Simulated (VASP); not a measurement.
# Na2ScPCO7 (P2_1/m) in VASP: electric field gradients with r2SCAN

Aim: the electric field gradients of Na2ScPCO7 with r2SCAN.

Program: VASP 6.6.1. These are calculated values, not measurements. Logs are shortened: lines on timing, memory, paths and dates and some standing lists are left out, and cuts for length are marked.

## (1) The cell of the first run

It takes space group P2_1/m (No. 11, monoclinic). The conventional cell has a = 5.189 Å, b = 6.671 Å, c = 9.002 Å, α = 90.00°, β = 90.03°, γ = 90.00°. Within 2.9 Å of Na (site symmetry 1) lie 6 O at 2.23 to 2.68 Å. Sc (site symmetry m) has 6 O at 2.09 to 2.18 Å and 1 C at 2.57 Å within 2.8 Å. P (site symmetry m) has 4 O at 1.53 to 1.55 Å within 2.0 Å. C (site symmetry m) has 3 O at 1.25 to 1.32 Å within 1.7 Å. O (site symmetry m) has 1 C at 1.25 Å within 1.7 Å. O (site symmetry m) has 1 C at 1.31 Å within 1.7 Å. Within 1.8 Å of O (site symmetry m) lie 1 C at 1.32 Å. Within 2.0 Å of O (site symmetry 1) lie 1 P at 1.53 Å.

## (2) Electric field gradients, r2SCAN

Contents of POSCAR:

```
Na2ScPCO7
1.0
    5.1890520420      0.0000000000      0.0000000000
    0.0000000000      6.6714821900      0.0000000000
   -0.0053956022      0.0000000000      9.0022458255
Na Sc P C O
4 2 2 2 14
Direct
    0.2386499300      0.0036269500      0.7785084500
    0.2386499300      0.4963730500      0.7785084500
    0.7613500700      0.9963730500      0.2214915500
    0.7613500700      0.5036269500      0.2214915500
    0.7876374800      0.7500000000      0.6392878500
    0.2123625200      0.2500000000      0.3607121500
    0.7090138000      0.2500000000      0.5760941200
    0.2909862000      0.7500000000      0.4239058800
    0.7280916300      0.7500000000      0.9223526400
    0.2719083700      0.2500000000      0.0776473600
    0.3094489600      0.2500000000      0.9405303600
    0.9559943400      0.7500000000      0.8609370500
    0.5376684000      0.7500000000      0.8250348400
    0.8007030900      0.4379248500      0.6571144200
    0.8007030900      0.0620751500      0.6571144200
    0.1809699400      0.7500000000      0.5836187600
    0.4107573500      0.2500000000      0.5648408600
    0.5892426500      0.7500000000      0.4351591400
    0.8190300600      0.2500000000      0.4163812400
    0.1992969100      0.9379248500      0.3428855800
    0.1992969100      0.5620751500      0.3428855800
    0.4623316000      0.2500000000      0.1749651600
    0.0440056600      0.2500000000      0.1390629500
    0.6905510400      0.7500000000      0.0594696400
```

Contents of INCAR.step1:

```
  ALGO = Normal
  EDIFF = 1E-4
  ENCUT = 520
  GGA = PE
  ISMEAR = -1
  LASPH = True
  LCHARG = False
  LREAL = Auto
  LWAVE = True
  NBANDS = 94
  NELM = 100
  PREC = Accurate
  SIGMA = 0.02
```

Contents of INCAR.step2:

```
  ALGO = Normal
  EDIFF = 1E-8
  ENCUT = 520
  ISIF = 2
  ISMEAR = -1
  ISTART = 1
  LASPH = True
  LCHARG = False
  LEFG = True
  LMIXTAU = True
  LREAL = Auto
  LWAVE = False
  METAGGA = R2SCAN
  NBANDS = 94
  NELM = 100
  PREC = Accurate
  SIGMA = 0.02
```

Contents of KPOINTS:

```
k-points
0
Gamma
  4 3 3
```

Potentials or basis: VASP PAW PBE potentials, release 64 (Na_pv, Sc_sv, P, C, O).

Command:

```sh
> cat potpaw_PBE.64/Na_pv/POTCAR potpaw_PBE.64/Sc_sv/POTCAR potpaw_PBE.64/P/POTCAR potpaw_PBE.64/C/POTCAR potpaw_PBE.64/O/POTCAR > POTCAR
> cp INCAR.step1 INCAR
> mpirun -np 1 vasp_std > vasp.out
> cp INCAR.step2 INCAR
> mpirun -np 1 vasp_std > vasp.out
```

OUTCAR:

```text
EDIFF = 1E-8
   ENCUT = 520
   ISIF = 2
   ISMEAR = -1
   ISTART = 1
   LASPH = True
   LREAL = Auto
   METAGGA = R2SCAN
   NELM = 100
   PREC = Accurate

 ion  position               nearest neighbor table
   1  0.239  0.004  0.779-  11 2.23  13 2.33  12 2.36
   2  0.239  0.496  0.779-  11 2.23  13 2.33  12 2.36
   3  0.761  0.996  0.221-  24 2.23  22 2.33  23 2.36
   4  0.761  0.504  0.221-  24 2.23  22 2.33  23 2.36
   5  0.788  0.750  0.639-  14 2.09  15 2.09  16 2.10  18 2.11  13 2.12  12 2.18   9 2.57
   6  0.212  0.250  0.361-  20 2.09  21 2.09  19 2.10  17 2.11  22 2.12  23 2.18  10 2.57
   7  0.709  0.250  0.576-  14 1.53  15 1.53  19 1.55  17 1.55
   8  0.291  0.750  0.424-  20 1.53  21 1.53  16 1.55  18 1.55
   9  0.728  0.750  0.922-  24 1.25  12 1.31  13 1.32   5 2.57
  10  0.272  0.250  0.078-  11 1.25  23 1.31  22 1.32   6 2.57
  11  0.309  0.250  0.941-  10 1.25   2 2.23   1 2.23
  12  0.956  0.750  0.861-   9 1.31   5 2.18   1 2.36   2 2.36
  13  0.538  0.750  0.825-   9 1.32   5 2.12   1 2.33   2 2.33
  14  0.801  0.438  0.657-   7 1.53   5 2.09
  15  0.801  0.062  0.657-   7 1.53   5 2.09
  16  0.181  0.750  0.584-   8 1.55   5 2.10
  17  0.411  0.250  0.565-   7 1.55   6 2.11
  18  0.589  0.750  0.435-   8 1.55   5 2.11
  19  0.819  0.250  0.416-   7 1.55   6 2.10
  20  0.199  0.938  0.343-   8 1.53   6 2.09
  21  0.199  0.562  0.343-   8 1.53   6 2.09
  22  0.462  0.250  0.175-  10 1.32   6 2.12   3 2.33   4 2.33
  23  0.044  0.250  0.139-  10 1.31   6 2.18   3 2.36   4 2.36
  24  0.691  0.750  0.059-   9 1.25   4 2.23   3 2.23

  LATTYP: Found a simple monoclinic cell.
 ALAT       =     5.1890520420
 B/A-ratio  =     1.2856841936
 C/A-ratio  =     1.7348539521
 COS(beta)  =    -0.0005993617

  Lattice vectors:

 A1 = (   5.1890520420,   0.0000000000,   0.0000000000)
 A2 = (   0.0000000000,   6.6714821900,   0.0000000000)
 A3 = (  -0.0053956022,   0.0000000000,   9.0022458255)

Analysis of symmetry for initial positions (statically):
=====================================================================
 Subroutine PRICEL returns:
 Original cell was already a primitive cell.

 Routine SETGRP: Setting up the symmetry group for a
[... 1484 lines left out ...]

------------------------ aborting loop because EDIFF is reached ----------------------------------------

  FORCE on cell =-STRESS in cart. coord.  units (eV):
  Direction    XX          YY          ZZ          XY          YZ          ZX
  --------------------------------------------------------------------------------------
  -------------------------------------------------------------------------------------
  Total        0.5790506      0.5231858      0.6935272      0.0000000      0.0000000      0.0091315
  in kB        2.9769110      2.6897090      3.5654380      0.0000000      0.0000000      0.0469450
  external PRESSURE =       3.0773526 kB  Pullay stress =       0.0000000 kB

 VOLUME and BASIS-vectors are now :
 -----------------------------------------------------------------------------
  energy-cutoff  :      520.00
  volume of cell :      311.65
      direct lattice vectors                 reciprocal lattice vectors
     5.189052042  0.000000000  0.000000000     0.192713427  0.000000000  0.000115505
     0.000000000  6.671482190  0.000000000     0.000000000  0.149891729  0.000000000
    -0.005395602  0.000000000  9.002245825     0.000000000  0.000000000  0.111083392

 POSITION                                       TOTAL-FORCE (eV/Angst)
 -----------------------------------------------------------------------------------
      1.23417      0.02420      7.00832        -0.007554     -0.009701     -0.012656
      1.23417      3.31154      7.00832        -0.007554      0.009701     -0.012656
      3.94949      6.64729      1.99392         0.007554      0.009701      0.012656
      3.94949      3.35994      1.99392         0.007554     -0.009701      0.012656
      4.08364      5.00361      5.75503        -0.007054      0.000000     -0.006106
      1.10001      1.66787      3.24722         0.007054      0.000000      0.006106
[... 16 lines left out ...]
      0.22760      1.66787      1.25188        -0.019314      0.000000     -0.000261
      3.58298      5.00361      0.53536         0.000457      0.000000     -0.003000
 -----------------------------------------------------------------------------------
    total drift:                                0.000000     -0.000000     -0.000000

  FREE ENERGIE OF THE ION-ELECTRON SYSTEM (eV)
  ---------------------------------------------------
  free  energy   TOTEN  =      -219.0791137850 eV

  energy  without entropy=     -219.0791137850  energy(sigma->0) =     -219.07911378

 Electric field gradients (V/A^2)
---------------------------------------------------------------------
 ion       V_xx      V_yy      V_zz      V_xy      V_xz      V_yz
---------------------------------------------------------------------
   1       4.904    -6.764     1.860     0.096    -3.804    -6.766
   2       4.904    -6.764     1.860    -0.096    -3.804     6.766
   3       4.904    -6.764     1.860     0.096    -3.804    -6.766
   4       4.904    -6.764     1.860    -0.096    -3.804     6.766
   5      19.201   -15.235    -3.967    -0.000    -2.961    -0.000
   6      19.201   -15.235    -3.967    -0.000    -2.961    -0.000
[... 16 lines left out ...]
  23      61.844   -18.760   -43.084     0.000   -90.847     0.000
  24    -125.292    19.616   105.676     0.000   -33.759    -0.000
---------------------------------------------------------------------

 Electric field gradients after diagonalization (V/A^2)
 (convention: |V_zz| > |V_xx| > |V_yy|)
----------------------------------------------------------------------
 ion       V_xx      V_yy      V_zz     asymmetry (V_yy - V_xx)/ V_zz
----------------------------------------------------------------------
   1       8.708     1.972   -10.680       0.631
   2       8.708     1.972   -10.680       0.631
   3       8.708     1.972   -10.680       0.631
   4       8.708     1.972   -10.680       0.631
   5     -15.235    -4.339    19.574       0.557
   6     -15.235    -4.339    19.574       0.557
[... 16 lines left out ...]
  23     -95.528   -18.760   114.288       0.672
  24     110.509    19.616  -130.125       0.699
----------------------------------------------------------------------

           NMR quadrupolar parameters

 Cq : quadrupolar parameter    Cq=e*Q*V_zz/h
 eta: asymmetry parameters     (V_yy - V_xx)/ V_zz
 Q  : nuclear electric quadrupole moment in mb (millibarn)
----------------------------------------------------------------------
 ion       Cq(MHz)       eta       Q (mb)
----------------------------------------------------------------------
   1      -0.026       0.631       1.000
   2      -0.026       0.631       1.000
   3      -0.026       0.631       1.000
   4      -0.026       0.631       1.000
   5       0.047       0.557       1.000
   6       0.047       0.557       1.000
[... 16 lines left out ...]
  23       0.276       0.672       1.000
  24      -0.315       0.699       1.000
----------------------------------------------------------------------
```

Wall time 31 min (1 thread of Intel Xeon 6975P-C (Granite Rapids), shared host); peak memory 0.56 GiB.

Results:

* Free energy: -219.0791 eV
* Pressure: 0.3 GPa
* Largest force: 0.038 eV/Å
* Band gap on the k mesh: 5.03 eV, indirect (least direct gap 5.04 eV)

Forces in eV/Å, atoms in the order of the input:
```
Na  -0.008 -0.010 -0.013
Na  -0.008  0.010 -0.013
Na   0.008  0.010  0.013
Na   0.008 -0.010  0.013
Sc  -0.007  0.000 -0.006
Sc   0.007  0.000  0.006
P    0.002  0.000  0.007
P   -0.002  0.000 -0.007
C    0.002  0.000  0.001
C   -0.002  0.000 -0.001
O    0.000  0.000  0.003
O    0.019  0.000  0.000
O   -0.013  0.000  0.009
O   -0.002  0.009  0.017
O   -0.002 -0.009  0.017
O    0.005  0.000  0.024
O   -0.035  0.000  0.015
O    0.035  0.000 -0.015
O   -0.005  0.000 -0.024
O    0.002  0.009 -0.017
O    0.002 -0.009 -0.017
O    0.013  0.000 -0.009
O   -0.019  0.000  0.000
O    0.000  0.000 -0.003
```

Electric field gradients, principal values (V/Å²):
```csv
atom,least,middle,greatest (by size)
1 Na,1.972,8.708,-10.680
2 Na,1.972,8.708,-10.680
3 Na,1.972,8.708,-10.680
4 Na,1.972,8.708,-10.680
5 Sc,-4.339,-15.235,19.574
6 Sc,-4.339,-15.235,19.574
7 P,4.523,9.672,-14.195
8 P,4.523,9.672,-14.195
9 C,-12.734,-27.713,40.447
10 C,-12.734,-27.713,40.447
11 O,19.616,110.509,-130.125
12 O,-18.760,-95.528,114.288
13 O,-27.318,-89.117,116.435
14 O,-34.335,-48.846,83.182
15 O,-34.335,-48.846,83.182
16 O,-29.095,-52.940,82.035
17 O,-32.543,-49.166,81.709
18 O,-32.543,-49.166,81.709
19 O,-29.095,-52.940,82.035
20 O,-34.335,-48.846,83.182
21 O,-34.335,-48.846,83.182
22 O,-27.318,-89.117,116.435
23 O,-18.760,-95.528,114.288
24 O,19.616,110.509,-130.125
```

Caveat: without QUAD_EFG the Cq values of the log hold for a quadrupole moment of 1 mb, not for the nuclei; the PAW data sets were made with another functional, which shifts forces and pressure a little. r2SCAN opens gaps a little over a GGA but as a rule still falls short of measured ones.
